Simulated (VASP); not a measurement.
# Ba8Mg8F31 (a cell with a defect) in VASP: a series of runs

The runs below take Ba8Mg8F31 (a cell with a defect) through single point, with PBEsol.

Everything below comes from runs of VASP 6.6.1. Logs are shortened: lines on timing, memory, paths and dates and some standing lists are left out, and cuts for length are marked.

**1. The cell of the first run**

The cell holds a defect, 47 atoms: a = 8.288 Å, b = 11.438 Å, c = 7.474 Å, α = 90.00°, β = 106.09°, γ = 90.00°.

**2. Single point, PBEsol**

The input, INCAR:

```
ALGO = Normal
EDIFF = 1E-6
ENCUT = 520
GGA = PS
ISIF = 2
ISMEAR = 0
LASPH = T
LCHARG = F
LREAL = Auto
LWAVE = F
NBANDS = 186
NELECT = 312.0
NELM = 60
PREC = Accurate
SIGMA = 0.01
```

The input, KPOINTS:

```
Automatic mesh
0
Gamma
  1 1 1
  0.25 0.25 0.25
```

The input, POSCAR:

```
Ba8Mg8F31
1.0
    8.2876267800      0.0000000000      0.0000000000
    0.0000000000      0.0000000000    -11.4380916700
   -2.0719067000      7.1811618800      0.0000000000
Ba Mg F
8 8 31
Direct
    0.4336108753      0.3480871735      0.7232126342
    0.0786301488      0.1086662038      0.3107240913
    0.4252321885      0.8572936188      0.7067613967
    0.0562321958      0.6330484323      0.2683897163
    0.9204416993      0.3600438883      0.6895601412
    0.5728230587      0.1154298320      0.2961077936
    0.9250028783      0.8565187518      0.7003416834
    0.5815396860      0.6195246729      0.2898469683
    0.2023436700      0.1235574116      0.8298051345
    0.2870702776      0.3765562582      0.1584083494
    0.2095801748      0.6249093123      0.8360889366
    0.2964218471      0.8795760071      0.1792434179
    0.7140561986      0.1261706097      0.8333378498
    0.8017269184      0.3823399153      0.1778031217
    0.7019445273      0.6247596370      0.8220767194
    0.7912338526      0.8842420827      0.1756453929
    0.1542305102      0.2263842671      0.6109589330
    0.3394162830      0.2692586394      0.3593334955
    0.1667830215     -0.0093473634      0.6649408661
    0.5352085834      0.3868321856      0.1667309580
    0.2338034782      0.2794710072     -0.0497097832
    0.2588945849      0.0363288748      0.0602728371
    0.4635768087      0.1310156487      0.8542216570
    0.0511000940      0.3944982371      0.1740959222
    0.1518296822      0.7189495623      0.6070151422
    0.3384885280      0.7430660853      0.3427531702
    0.1848335314      0.4833565038      0.6917465562
    0.3565583830      0.9809878539      0.4012293621
    0.2283054405      0.7820726794     -0.0437518337
    0.2743621375      0.5416384287      0.0911551655
    0.4617198668      0.6338684117      0.8557711277
    0.0444663293      0.8788883050      0.1812496392
    0.6517336377      0.2240417435      0.6096520414
    0.8376340589      0.2503908941      0.3436826855
    0.6689872136     -0.0123301163      0.6817634920
    0.8557144363      0.4893345115      0.3937662244
    0.7434369894      0.2870611720     -0.0463745290
    0.7722522964      0.0404747587      0.0638242122
    0.9596226046      0.1317871935      0.8368624883
    0.6505485737      0.7279480914      0.6080808472
    0.8312697463      0.7535045398      0.3478498385
    0.6416737812      0.4947026273      0.6424101109
    0.8434709542      0.9844816185      0.4007943350
    0.7504988428      0.7776363625     -0.0375671799
    0.7582643664      0.5326921812      0.0464355219
    0.9610618302      0.6199521043      0.8439418441
    0.5385734331      0.8829001630      0.1552741769
```

Potentials or basis: VASP PAW PBE potentials, release 64 (Ba_sv, Mg, F).

The run is started by

```
$ cat potpaw_PBE.64/Ba_sv/POTCAR potpaw_PBE.64/Mg/POTCAR potpaw_PBE.64/F/POTCAR > POTCAR
$ mpirun -np 1 vasp_std > vasp.out
```

OUTCAR:

```text
EDIFF = 1E-6
   ENCUT = 520
   GGA = PS
   ISIF = 2
   ISMEAR = 0
   LASPH = T
   LREAL = Auto
   NELECT = 312.0
   NELM = 60
   PREC = Accurate

 ion  position               nearest neighbor table
   1  0.434  0.348  0.723-  27 2.54  42 2.59  33 2.62  17 2.63  23 2.66  37 2.76  18 2.76  21 2.79
                            20 3.22  13 3.39   9 3.43  10 3.79  15 3.82  11 3.88  14 3.91  10 4.07
   2  0.079  0.109  0.311-  17 2.54  34 2.64  43 2.65  28 2.65  18 2.78  32 2.79  38 2.80  22 2.82
                            19 2.88  16 3.46  12 3.47   9 3.73  10 3.84  14 3.85  13 3.99   9 4.01
   3  0.425  0.857  0.707-  35 2.56  19 2.58  28 2.61  40 2.64  25 2.69  31 2.77  26 2.92  29 2.93
                            44 2.98  47 3.23  23 3.31  15 3.46  11 3.49  12 3.80   9 3.80  13 3.85
   4  0.056  0.633  0.268-  41 2.52  26 2.58  25 2.62  36 2.68  30 2.73  45 2.81  24 2.82  32 2.88
                            46 3.05  14 3.51  16 3.57  12 3.62  10 3.72  15 3.79  11 3.79   8 3.98
   5  0.920  0.360  0.690-  36 2.59  27 2.60  33 2.65  17 2.66  42 2.72  34 2.78  39 2.82  37 2.89
                            21 2.93  46 3.17  13 3.50   9 3.54  14 3.68  15 3.80  11 3.83  10 3.96
   6  0.573  0.115  0.296-  33 2.57  34 2.63  43 2.63  28 2.64  18 2.75  38 2.84  47 2.85  22 2.86
                            35 3.13  23 3.18  20 3.24  16 3.46  12 3.49  10 3.77  14 3.83  13 3.86
   7  0.925  0.857  0.700-  35 2.57  19 2.59  43 2.60  40 2.63  25 2.69  41 2.79  29 2.83  44 2.88
                            46 2.90  39 3.30  15 3.49  11 3.50  16 3.78   9 3.78  13 3.81  16 4.02
   8  0.582  0.620  0.290-  41 2.51  26 2.58  40 2.60  36 2.65  30 2.72  20 2.81  45 2.81  42 2.92
                            31 3.12  47 3.16  14 3.50  10 3.65  16 3.71  12 3.75  15 3.82  15 3.89
   9  0.202  0.124  0.830-  19 1.93  22 1.93  17 1.96  21 1.98  39 2.03  23 2.12   1 3.43   5 3.54
                             2 3.73   7 3.78   3 3.80   6 3.96   2 4.01
  10  0.287  0.377  0.158-  21 1.86  18 1.89  30 1.95  24 2.00  20 2.04   8 3.65   4 3.72   6 3.77
                             1 3.79   2 3.84   5 3.96   1 4.07
  11  0.210  0.625  0.836-  27 1.92  25 1.97  29 2.00  31 2.06  30 2.06  46 2.08   3 3.49   7 3.50
                             4 3.79   5 3.83   1 3.88   8 3.90   4 4.08
  12  0.296  0.880  0.179-  26 1.95  29 1.95  28 1.97  22 1.99  47 2.06  32 2.09   2 3.47   6 3.49
                             4 3.62   8 3.75   3 3.80   3 3.97   7 4.03
  13  0.714  0.126  0.833-  35 1.92  38 1.92  33 1.96  39 2.03  37 2.03  23 2.13   1 3.39   5 3.50
                             7 3.81   3 3.85   6 3.86   6 3.95   2 3.99
  14  0.802  0.382  0.178-  34 1.92  37 1.94  45 1.96  36 1.98  24 2.08  20 2.19   8 3.50   4 3.51
                             5 3.68   6 3.83   2 3.85   1 3.91   5 4.04
  15  0.702  0.625  0.822-  45 1.92  40 1.94  42 1.97  44 2.02  31 2.08  46 2.11   3 3.46   7 3.49
                             4 3.79   5 3.80   1 3.82   8 3.82   8 3.89
  16  0.791  0.884  0.176-  41 1.94  44 1.96  38 1.96  43 1.98  47 2.06  32 2.09   2 3.46   6 3.46
                             4 3.57   8 3.71   7 3.78   3 3.96   7 4.02
  17  0.154  0.226  0.611-   9 1.96   2 2.54   1 2.63   5 2.66
  18  0.339  0.269  0.359-  10 1.89   6 2.75   1 2.76   2 2.78
  19  0.167  0.991  0.665-   9 1.93   3 2.58   7 2.59   2 2.88
  20  0.535  0.387  0.167-  10 2.04  14 2.19   8 2.81   1 3.22   6 3.24
  21  0.234  0.279  0.950-  10 1.86   9 1.98   1 2.79   5 2.93
  22  0.259  0.036  0.060-   9 1.93  12 1.99   2 2.82   6 2.86
  23  0.464  0.131  0.854-   9 2.12  13 2.13   1 2.66   6 3.18   3 3.31
  24  0.051  0.394  0.174-  10 2.00  14 2.08   4 2.82
  25  0.152  0.719  0.607-  11 1.97   4 2.62   7 2.69   3 2.69
  26  0.338  0.743  0.343-  12 1.95   4 2.58   8 2.58   3 2.92
  27  0.185  0.483  0.692-  11 1.92   1 2.54   5 2.60
  28  0.357  0.981  0.401-  12 1.97   3 2.61   6 2.64   2 2.65
  29  0.228  0.782  0.956-  12 1.95  11 2.00   7 2.83   3 2.93
  30  0.274  0.542  0.091-  10 1.95  11 2.06   8 2.72   4 2.73
  31  0.462  0.634  0.856-  11 2.06  15 2.08   3 2.77   8 3.12
  32  0.044  0.879  0.181-  16 2.09  12 2.09   2 2.79   4 2.88
  33  0.652  0.224  0.610-  13 1.96   6 2.57   1 2.62   5 2.65
[... 10 lines left out ...]
  44  0.750  0.778  0.962-  16 1.96  15 2.02   7 2.88   3 2.98
  45  0.758  0.533  0.046-  15 1.92  14 1.96   4 2.81   8 2.81
  46  0.961  0.620  0.844-  11 2.08  15 2.11   7 2.90   4 3.05   5 3.17
  47  0.539  0.883  0.155-  16 2.06  12 2.06   6 2.85   8 3.16   3 3.23

  LATTYP: Found a simple monoclinic cell.
 ALAT       =     7.4740807676
 B/A-ratio  =     1.5303676834
 C/A-ratio  =     1.1088489726
 COS(beta)  =    -0.2772122438

  Lattice vectors:

 A1 = (  -2.0719067000,   7.1811618800,   0.0000000000)
 A2 = (   0.0000000000,   0.0000000000,  11.4380916700)
 A3 = (   8.2876267800,   0.0000000000,   0.0000000000)

Analysis of symmetry for initial positions (statically):
=====================================================================
 Subroutine PRICEL returns:
 Original cell was already a primitive cell.

 Routine SETGRP: Setting up the symmetry group for a
 simple monoclinic supercell.

 Subroutine GETGRP returns: Found  1 space group operations
 (whereof  1 operations were pure point group operations)
 out of a pool of  4 trial point group operations.

The static configuration has the point symmetry C_1 .

[... 155 lines left out ...]
 Found      2 irreducible k-points:

 Following reciprocal coordinates:
            Coordinates               Weight
  0.250000  0.250000  0.250000      2.000000
 -0.250000  0.250000 -0.250000      2.000000
   k-points           NKPTS =      2   k-points in BZ     NKDIM =      2   number of bands    NBANDS=    186
   number of dos      NEDOS =    301   number of ions     NIONS =     47
   total plane-waves  NPLWV = 322560
   dimension x,y,z NGX =    64 NGY =   90 NGZ =   56
   dimension x,y,z NGXF=   128 NGYF=  180 NGZF=  112
   ions per type =               8   8  31
   NGX,Y,Z   is equivalent  to a cutoff of  12.84, 13.08, 12.46 a.u.
   NGXF,Y,Z  is equivalent  to a cutoff of  25.68, 26.16, 24.91 a.u.
 SYSTEM =  unknown system
   PREC   = accura    normal or accurate (medium, high low for compatibility)
   ISTART =      0    job   : 0-new  1-cont  2-samecut
   ICHARG =      2    charge: 1-file 2-atom 10-const
   ISPIN  =      1    spin polarized calculation?
   LNONCOLLINEAR =      F non collinear calculations
   LSORBIT =      F    spin-orbit coupling
   LASPH  =      T    aspherical Exc in radial PAW
   ENCUT  =  520.0 eV  38.22 Ry    6.18 a.u.  15.41 21.27 13.90*2*pi/ulx,y,z
   NELM   =     60;   NELMIN=  2; NELMDL= -5     # of ELM steps
   EDIFF  = 0.1E-05   stopping-criterion for ELM
   LREAL  =      T    real-space projection
   EDIFFG = 0.1E-04   stopping-criterion for IOM
   NSW    =      0    number of steps for IOM
   IBRION =     -1    ionic relax: 0-MD 1-quasi-New 2-CG
   NFREE  =      0    steps in history (QN), initial steepest desc. (CG)
   ISIF   =      2    stress and relaxation
   ISYM   =      2    0-nonsym 1-usesym 2-fastsym
   POTIM  = 0.5000    time-step for ionic-motion
   TEBEG  =    0.0;   TEEND  =   0.0 temperature during run
   PSTRESS=    0.0 pullay stress
   NELECT =     312.0000    total number of electrons
   NUPDOWN=      -1.0000    fix difference up-down
   EMIN   =  10.00;   EMAX   =-10.00  energy-range for DOS
   EFERMI =   0.00;   METHOD = LEGACY
   ISMEAR =     0;   SIGMA  =   0.01  broadening in eV -4-tet -1-fermi 0-gaus
   EFERMI_NEDOS =   21; number of points for ismear=-14 and -15
   IALGO  =     38    algorithm
   IMIX   =      4    mixing-type and parameters
     AMIX     =   0.40;   BMIX     =  1.00
     AMIX_MAG =   1.60;   BMIX_MAG =  1.00
  volume/ion in A,a.u.               =      14.48        97.74
  Fermi-wavevector in a.u.,A,eV,Ry     =   1.262216  2.385242 21.676641  1.593188
  Thomas-Fermi vector in A             =   2.395635
   LORBIT       =      0    0 simple, 1 ext, 2 COOP (PROOUT), +10 PAW based schemes
   GGA     = PS    functional components
   LHFCALC =     F    Hartree Fock is set to
   AEXX    =    0.0000 exact exchange contribution
   IVDW    =     0    specifies the selected vdW correction
   LEPSILON=     F    determine dielectric tensor
   LRPA    =     F    only Hartree local field effects (RPA)
 non-spin polarized calculation
 Gauss-broadening in eV      SIGMA  =   0.01
  energy-cutoff  :      520.00
  volume of cell :      680.74
 maximum number of plane-waves:     18315
 NGX is ok and might be reduce to    64
   NGX = 31   NGY = 43   NGZ = 27

 number of electron     312.0000002 magnetization

 Free energy of the ion-electron system (eV)
  ---------------------------------------------------
  ext. energy  EPLUGINS =         0.00000000
  ---------------------------------------------------
  free energy    TOTEN  =      -267.45640428 eV

  energy without entropy =     -267.45640428  energy(sigma->0) =     -267.45640428

 E-fermi :  -1.3985     XC(G=0):  -9.6805

 val. band max:       -1.4617174246   @ k =   0.2500   0.2500   0.2500
 cond. band min:       5.4215119374   @ k =   0.2500   0.2500   0.2500
 fundamental gap:      6.8832293620
 Fermi energy:        -1.3984813888

 k-point     1 :       0.2500    0.2500    0.2500
  band No.  band energies     occupation
      1     -24.5787      2.00000
      2     -24.4564      2.00000
      3     -24.4441      2.00000
      4     -24.3735      2.00000
      5     -24.3047      2.00000
      6     -24.2687      2.00000
[... 160 lines left out ...]
    167       7.4760      0.00000
    168       7.4894      0.00000

 k-point     2 :      -0.2500    0.2500   -0.2500
  band No.  band energies     occupation
      1     -24.5788      2.00000
      2     -24.4558      2.00000
      3     -24.4445      2.00000
      4     -24.3737      2.00000
      5     -24.3049      2.00000
      6     -24.2682      2.00000
[... 160 lines left out ...]
    167       7.4527      0.00000
    168       7.5122      0.00000
 [bands above 168 left out]

------------------------ aborting loop because EDIFF is reached ----------------------------------------

  FORCE on cell =-STRESS in cart. coord.  units (eV):
  Direction    XX          YY          ZZ          XY          YZ          ZX
  --------------------------------------------------------------------------------------
  -------------------------------------------------------------------------------------
  Total       -3.1798268     -1.8494236      1.2765794     -0.4502877      1.1447003      0.4475964
  in kB       -7.4840308     -4.3527980      3.0045535     -1.0597958      2.6941632      1.0534615
  external PRESSURE =      -2.9440918 kB  Pullay stress =       0.0000000 kB

 VOLUME and BASIS-vectors are now :
 -----------------------------------------------------------------------------
  energy-cutoff  :      520.00
  volume of cell :      680.74
      direct lattice vectors                 reciprocal lattice vectors
     8.287626780  0.000000000  0.000000000     0.120661804  0.034813308  0.000000000
     0.000000000  0.000000000-11.438091670     0.000000000  0.000000000 -0.087427171
    -2.071906700  7.181161880  0.000000000     0.000000000  0.139253232  0.000000000

 POSITION                                       TOTAL-FORCE (eV/Angst)
 -----------------------------------------------------------------------------------
      2.09518      5.19351     -3.98145         0.014115      0.034903     -0.043832
      0.00787      2.23136     -1.24293         0.031477     -0.103167     -0.011611
      2.05982      5.07537     -9.80580        -0.020005      0.087951      0.026927
     -0.09005      1.92735     -7.24087         0.038351     -0.050321      0.066617
      6.19957      4.95184     -4.11821        -0.023334      0.093530     -0.009750
      4.13384      2.12640     -1.32030        -0.031720     -0.092846     -0.008824
[... 39 lines left out ...]
      6.21635      6.06048     -7.09107         0.000113      0.003077      0.015496
      4.14178      1.11505    -10.09869         0.004051     -0.011424      0.023917
 -----------------------------------------------------------------------------------
    total drift:                               -0.010030      0.009229     -0.005461

  FREE ENERGIE OF THE ION-ELECTRON SYSTEM (eV)
  ---------------------------------------------------
  free  energy   TOTEN  =      -267.4564042805 eV

  energy  without entropy=     -267.4564042805  energy(sigma->0) =     -267.45640428
```

Run time: 7.7 min. Hardware: 1 thread of Intel Xeon Platinum 8375C at 2.90GHz (Ice Lake), shared host; peak memory 0.72 GiB.

Results:

```
Free energy   : -267.4564 eV
Largest force : 0.151 eV/Å
```

Forces in eV/Å, atoms in the order of the input:
```
Ba   0.014  0.035 -0.044
Ba   0.031 -0.103 -0.012
Ba  -0.020  0.088  0.027
Ba   0.038 -0.050  0.067
Ba  -0.023  0.094 -0.010
Ba  -0.032 -0.093 -0.009
Ba   0.022  0.092  0.026
Ba  -0.048 -0.063  0.059
Mg  -0.005 -0.007 -0.001
Mg  -0.006 -0.013  0.004
Mg   0.004 -0.011  0.004
Mg  -0.001  0.008 -0.002
Mg   0.006 -0.010  0.006
Mg   0.007  0.008  0.000
Mg  -0.002 -0.006  0.000
Mg  -0.002  0.017 -0.002
F   -0.004  0.074  0.028
F   -0.006 -0.031 -0.061
F   -0.005  0.011 -0.119
F   -0.008 -0.008  0.030
F   -0.011  0.035  0.031
F    0.006 -0.050  0.023
F   -0.003  0.026  0.060
F    0.005 -0.010  0.032
F    0.006  0.054  0.057
F    0.004  0.006 -0.114
F   -0.015  0.001 -0.145
F   -0.001 -0.042  0.055
F    0.009  0.041  0.022
F    0.000 -0.065  0.048
F   -0.001  0.014  0.042
F   -0.001 -0.022  0.016
F    0.005  0.060  0.058
F    0.003 -0.028 -0.099
F    0.004  0.009 -0.141
F    0.015 -0.051  0.044
F    0.015  0.052  0.020
F   -0.004 -0.050  0.024
F   -0.001  0.018  0.028
F   -0.004  0.050  0.061
F   -0.006 -0.004 -0.151
F    0.023 -0.002 -0.097
F    0.001 -0.046  0.048
F   -0.008  0.033  0.014
F   -0.003 -0.053  0.031
F    0.000  0.003  0.015
F    0.004 -0.011  0.024
```

Levels at points of the mesh, in eV from the Fermi level:
```tsv
k point	band 152	band 153	band 154	band 155	band 156	band 157	band 158	band 159	band 160	band 161
(0.25, 0.25, 0.25)	-0.19	-0.17	-0.14	-0.08	-0.06	6.82	7.82	8.18	8.33	8.44
```

Caveat: the cell carries a net charge on a neutralising background, which shifts energy and pressure; the cell is charged against a uniform background, so pressure and absolute levels hang on convention; the PAW data sets were made with another functional, which shifts forces and pressure a little; spin-orbit coupling is left out, which moves the levels of the heavy elements.

[end of part 1 of 2]
